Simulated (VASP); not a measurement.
# Li2Si (R-3m) in VASP: single point with PBEsol

Aim: the single point of Li2Si with PBEsol.

Everything below comes from runs of VASP 6.6.1. Logs are shortened: lines on timing, memory, paths and dates and some standing lists are left out, and cuts for length are marked.

## Step 1: The cell of the first run

The structure is trigonal, space group R-3m (No. 166). Conventional cell: a = 4.342 Å, b = 4.342 Å, c = 18.397 Å, α = 90.00°, β = 90.00°, γ = 120.00°. Li (site symmetry 3m) has 6 Si at 2.59 to 2.98 Å and 7 Li at 2.68 to 3.14 Å within 3.4 Å. Li (site symmetry 3m) has 4 Si at 2.64 to 2.79 Å and 7 Li at 2.83 to 3.14 Å within 3.5 Å. Si (site symmetry 3m) has 1 Si at 2.26 Å and 10 Li at 2.59 to 2.98 Å within 3.0 Å.

## Step 2: Single point, PBEsol

INCAR

```
PREC     = Accurate       # precision mode
ENCUT    = 750            # plane-wave cutoff, eV
EDIFF    = 1E-6           # SCF threshold, eV
ISMEAR   = -1             # smearing method
SIGMA    = 0.1            # smearing width, eV
LREAL    = False          # projectors in reciprocal space
LASPH    = True           # aspherical terms in the spheres
NELM     = 120            # most SCF steps
ALGO     = Normal         # electronic algorithm
ISIF     = 2              # what is computed and relaxed
LWAVE    = False          # write WAVECAR
LCHARG   = False          # write CHGCAR
GGA      = PS             # functional
NBANDS   = 32             # bands
GGA_COMPAT= False
```

KPOINTS

```
Automatic mesh
0
Gamma
  2 4 4
```

POSCAR

```
Li2Si
1.0
    4.3419384014      2.5068193048     12.2648580000
   -2.1709694014      1.2534100000      6.1324290000
    0.0000002007     -2.5068196524      6.1324290000
Li Si
8 4
Direct
    0.1795005000      0.3590010000      0.3590010000
    0.3204995000      0.6409990000      0.6409990000
    0.3974760000      0.7949520000      0.7949520000
    0.1025240000      0.2050480000      0.2050480000
    0.6795005000      0.3590010000      0.3590010000
    0.8204995000      0.6409990000      0.6409990000
    0.8974760000      0.7949520000      0.7949520000
    0.6025240000      0.2050480000      0.2050480000
    0.0307335000      0.0614670000      0.0614670000
    0.4692665000      0.9385330000      0.9385330000
    0.5307335000      0.0614670000      0.0614670000
    0.9692665000      0.9385330000      0.9385330000
```

Potentials or basis: VASP PAW PBE potentials, release 64 (Li_sv, Si).

Started as:

```
$ cat potpaw_PBE.64/Li_sv/POTCAR potpaw_PBE.64/Si/POTCAR > POTCAR
$ mpirun -np 1 vasp_std > vasp.out
```

OUTCAR:

```text
PREC = Accurate
   ENCUT = 750
   EDIFF = 1E-6
   ISMEAR = -1
   LREAL = False
   LASPH = True
   NELM = 120
   ISIF = 2
   GGA = PS

 ion  position               nearest neighbor table
   1  0.180  0.359  0.359-  11 2.59   9 2.59   9 2.59
   2  0.320  0.641  0.641-  12 2.59  10 2.59  10 2.59
   3  0.397  0.795  0.795-  10 2.64   9 2.79  11 2.79  11 2.79
   4  0.103  0.205  0.205-   9 2.64  10 2.79  12 2.79  12 2.79
   5  0.680  0.359  0.359-   9 2.59  11 2.59  11 2.59
   6  0.820  0.641  0.641-  10 2.59  12 2.59  12 2.59
   7  0.897  0.795  0.795-  12 2.64  11 2.79   9 2.79   9 2.79
   8  0.603  0.205  0.205-  11 2.64  12 2.79  10 2.79  10 2.79
   9  0.031  0.061  0.061-  12 2.26   5 2.59   1 2.59   1 2.59   4 2.64   3 2.79   7 2.79   7 2.79

  10  0.469  0.939  0.939-  11 2.26   6 2.59   2 2.59   2 2.59   3 2.64   4 2.79   8 2.79   8 2.79

  11  0.531  0.061  0.061-  10 2.26   1 2.59   5 2.59   5 2.59   8 2.64   7 2.79   3 2.79   3 2.79

  12  0.969  0.939  0.939-   9 2.26   2 2.59   6 2.59   6 2.59   7 2.64   8 2.79   4 2.79   4 2.79

  LATTYP: Found a base centered monoclinic cell.
 ALAT       =    12.5184218170
 B/A-ratio  =     0.3468439766
 C/A-ratio  =     0.6007512788
 COS(beta)  =    -0.2002504263

  Lattice vectors:

 A1 = (  -2.1709694014,   1.2534100000,   6.1324290000)
 A2 = (   0.0000002007,  -2.5068196524,   6.1324290000)
 A3 = (   6.5129076021,   3.7602289572,   0.0000000000)

Analysis of symmetry for initial positions (statically):
=====================================================================
 Subroutine PRICEL returns following result:

  LATTYP: Found a trigonal (rhomboedric) cell.
 ALAT       =     6.6250154875
 COS(alpha) =     0.7852349117

  Lattice vectors:

 A1 = (   2.1709692007,   1.2534096524,   6.1324290000)
 A2 = (  -2.1709694014,   1.2534100000,   6.1324290000)
 A3 = (   0.0000002007,  -2.5068196524,   6.1324290000)

   2 primitive cells build up your supercell.

 Routine SETGRP: Setting up the symmetry group for a
 base centered monoclinic supercell.

 Subroutine GETGRP returns: Found  4 space group operations
 (whereof  4 operations were pure point group operations)
 out of a pool of  4 trial point group operations.

The static configuration has the point symmetry C_2h.

Analysis of symmetry for dynamics (positions and initial velocities):
[... 146 lines left out ...]
   POTIM  = 0.5000    time-step for ionic-motion
   TEBEG  =    0.0;   TEEND  =   0.0 temperature during run
   PSTRESS=    0.0 pullay stress
   NELECT =      40.0000    total number of electrons
   NUPDOWN=      -1.0000    fix difference up-down
   EMIN   =  10.00;   EMAX   =-10.00  energy-range for DOS
   EFERMI =   0.00;   METHOD = LEGACY
   ISMEAR =    -1;   SIGMA  =   0.10  broadening in eV -4-tet -1-fermi 0-gaus
   EFERMI_NEDOS =   21; number of points for ismear=-14 and -15
   IALGO  =     38    algorithm
   IMIX   =      4    mixing-type and parameters
     AMIX     =   0.40;   BMIX     =  1.00
     AMIX_MAG =   1.60;   BMIX_MAG =  1.00
  volume/ion in A,a.u.               =      16.69       112.61
  Fermi-wavevector in a.u.,A,eV,Ry     =   0.956991  1.808451 12.460655  0.915832
  Thomas-Fermi vector in A             =   2.085969
   LORBIT       =      0    0 simple, 1 ext, 2 COOP (PROOUT), +10 PAW based schemes
   GGA     = PS    functional components
   LHFCALC =     F    Hartree Fock is set to
   AEXX    =    0.0000 exact exchange contribution
   IVDW    =     0    specifies the selected vdW correction
   LEPSILON=     F    determine dielectric tensor
   LRPA    =     F    only Hartree local field effects (RPA)
 non-spin polarized calculation
  energy-cutoff  :      750.00
  volume of cell :      200.24
 maximum number of plane-waves:      9359
 NGX is ok and might be reduce to   120
   NGX = 59   NGY = 29   NGZ = 29

 number of electron      39.9999998 magnetization

 Free energy of the ion-electron system (eV)
  ---------------------------------------------------
  ext. energy  EPLUGINS =         0.00000000
  ---------------------------------------------------
  free energy    TOTEN  =       -41.26801611 eV

  energy without entropy =      -41.14776908  energy(sigma->0) =      -41.20789260

 E-fermi :   3.0226     XC(G=0):  -8.4876

 val. band max:        3.0143450459   @ k =   0.0000   0.5000   0.2500
 cond. band min:       3.2449163449   @ k =   0.0000   0.2500   0.2500
 fundamental gap:      0.2305712990
 Fermi energy:         3.0225915305

 k-point     1 :       0.0000    0.0000    0.0000
  band No.  band energies     occupation
      1     -42.4381      2.00000
      2     -42.4312      2.00000
      3     -42.4249      2.00000
      4     -42.4184      2.00000
      5     -42.1973      2.00000
      6     -42.1833      2.00000
[... 479 lines left out ...]
     31       7.6834      0.00000
     32       7.7085      0.00000

------------------------ aborting loop because EDIFF is reached ----------------------------------------

  FORCE on cell =-STRESS in cart. coord.  units (eV):
  Direction    XX          YY          ZZ          XY          YZ          ZX
  --------------------------------------------------------------------------------------
  -------------------------------------------------------------------------------------
  Total       -0.2346111     -0.2345770     -1.0474759     -0.0000295     -0.0000001     -0.0000003
  in kB       -1.8771482     -1.8768755     -8.3809660     -0.0002362     -0.0000011     -0.0000021
  external PRESSURE =      -4.0449965 kB  Pullay stress =       0.0000000 kB

 VOLUME and BASIS-vectors are now :
 -----------------------------------------------------------------------------
  energy-cutoff  :      750.00
  volume of cell :      200.24
      direct lattice vectors                 reciprocal lattice vectors
     4.341938401  2.506819305 12.264858000     0.115155940  0.066485313  0.027177920
    -2.170969401  1.253410000  6.132429000    -0.230311860  0.132970590  0.054355841
     0.000000201 -2.506819652  6.132429000    -0.000000021 -0.265941216  0.054355841

 POSITION                                       TOTAL-FORCE (eV/Angst)
 -----------------------------------------------------------------------------------
      0.00000      0.00000      6.60464         0.000003      0.000002     -0.087729
     -0.00000     -0.00000     11.79264        -0.000003     -0.000002      0.087729
     -0.00000     -0.00000     14.62496        -0.000003     -0.000002     -0.020768
      0.00000      0.00000      3.77233         0.000003      0.000002      0.020768
      2.17097      1.25341     12.73707         0.000003      0.000002     -0.087729
      2.17097      1.25341     17.92507        -0.000003     -0.000002      0.087729
      2.17097      1.25341     20.75739        -0.000003     -0.000002     -0.020768
      2.17097      1.25341      9.90476         0.000003      0.000002      0.020768
     -0.00000     -0.00000      1.13083         0.000002      0.000001      0.151655
      0.00000      0.00000     17.26646        -0.000002     -0.000001     -0.151655
      2.17097      1.25341      7.26326         0.000002      0.000001      0.151655
      2.17097      1.25341     23.39889        -0.000002     -0.000001     -0.151655
 -----------------------------------------------------------------------------------
    total drift:                               -0.000000      0.000000     -0.000000

  FREE ENERGIE OF THE ION-ELECTRON SYSTEM (eV)
  ---------------------------------------------------
  free  energy   TOTEN  =       -41.2680161122 eV

  energy  without entropy=      -41.1477690812  energy(sigma->0) =      -41.20789260
```

OSZICAR:

```text
N       E                     dE             d eps       ncg     rms          rms(c)
DAV:   1     0.243554416398E+03    0.24355E+03   -0.19651E+04   896   0.155E+03
DAV:   2    -0.128285386593E+01   -0.24484E+03   -0.23057E+03   928   0.375E+02
DAV:   3    -0.351504058343E+02   -0.33868E+02   -0.33514E+02  1520   0.793E+01
DAV:   4    -0.413780829933E+02   -0.62277E+01   -0.61659E+01  1528   0.423E+01
DAV:   5    -0.421422020995E+02   -0.76412E+00   -0.76394E+00  1440   0.993E+00    0.616E+00
DAV:   6    -0.413672472474E+02    0.77495E+00   -0.12237E+00  1104   0.480E+00    0.342E+00
DAV:   7    -0.412678941258E+02    0.99353E-01   -0.64932E-01  1456   0.305E+00    0.107E+00
DAV:   8    -0.412692972874E+02   -0.14032E-02   -0.16566E-01  1168   0.157E+00    0.437E-01
DAV:   9    -0.412686072476E+02    0.69004E-03   -0.30775E-02  1200   0.593E-01    0.231E-01
DAV:  10    -0.412679063155E+02    0.70093E-03   -0.67017E-03  1248   0.307E-01    0.744E-02
DAV:  11    -0.412680185561E+02   -0.11224E-03   -0.11414E-03  1408   0.131E-01    0.636E-02
DAV:  12    -0.412680198869E+02   -0.13308E-05   -0.55961E-05  1320   0.308E-02    0.471E-02
DAV:  13    -0.412680157655E+02    0.41214E-05   -0.57932E-06  1136   0.104E-02    0.900E-03
DAV:  14    -0.412680161122E+02   -0.34673E-06   -0.10369E-06   800   0.524E-03
   1 F= -.41268016E+02 E0= -.41207893E+02  d E =-.120247E+00
```

stdout:

```text
POSCAR found type information on POSCAR LiSi
 POSCAR found :  2 types and      12 ions
 scaLAPACK will be used
 -----------------------------------------------------------------------------
|                                                                             |
|                                                                             |
|     You enforced a specific xc type in the INCAR file but a different       |
[... 22 lines left out ...]
 -----------------------------------------------------------------------------

 POSCAR, INCAR and KPOINTS ok, starting setup
 FFT: planning ... GRIDC
 FFT: planning ... GRID_SOFT
 FFT: planning ... GRID
 WAVECAR not read
 entering main loop
```

Wall time 6.3 min (1 thread of Intel Xeon Platinum 8488C (Sapphire Rapids), shared host); peak memory 0.85 GiB.

Results:

```
Free energy            : -41.2680 eV
Pressure               : -0.4 GPa
Largest force          : 0.152 eV/Å
Band gap on the k mesh : zero (bands 20 and 21 overlap by 1.67 eV)
```

Forces on the atoms (eV/Å):
```
Li   0.000  0.000 -0.088
Li   0.000  0.000  0.088
Li   0.000  0.000 -0.021
Li   0.000  0.000  0.021
Li   0.000  0.000 -0.088
Li   0.000  0.000  0.088
Li   0.000  0.000 -0.021
Li   0.000  0.000  0.021
Si   0.000  0.000  0.152
Si   0.000  0.000 -0.152
Si   0.000  0.000  0.152
Si   0.000  0.000 -0.152
```

Levels at points of the mesh, in eV from the Fermi level:
```tsv
k point	band 16	band 17	band 18	band 19	band 20	band 21	band 22	band 23	band 24	band 25
(0.00, 0.00, 0.00)	-1.80	-1.16	-0.62	-0.62	0.31	1.52	1.61	1.61	2.46	2.48
(0.50, 0.00, 0.00)	-2.29	-1.34	-1.34	-0.11	-0.11	0.84	0.84	2.53	2.53	3.15
(0.00, 0.50, 0.00)	-2.22	-2.04	-1.80	-1.16	-1.06	0.31	1.42	1.52	2.11	2.26
(0.50, 0.50, 0.00)	-2.61	-2.04	-2.04	-1.07	-1.07	-0.01	-0.01	2.35	2.35	3.85
(0.00, 0.50, 0.50)	-1.50	-1.06	-0.77	-0.77	0.98	1.42	2.11	2.18	2.18	2.26
(0.50, 0.50, 0.50)	-1.63	-1.55	-1.55	-0.10	-0.10	1.52	1.52	1.76	1.76	2.59
```

Caveat: the k points lie up to 0.43 Å⁻¹ apart, too coarse for converged energies and pressures of a metal; the PAW data sets were made with another functional, which shifts forces and pressure a little.
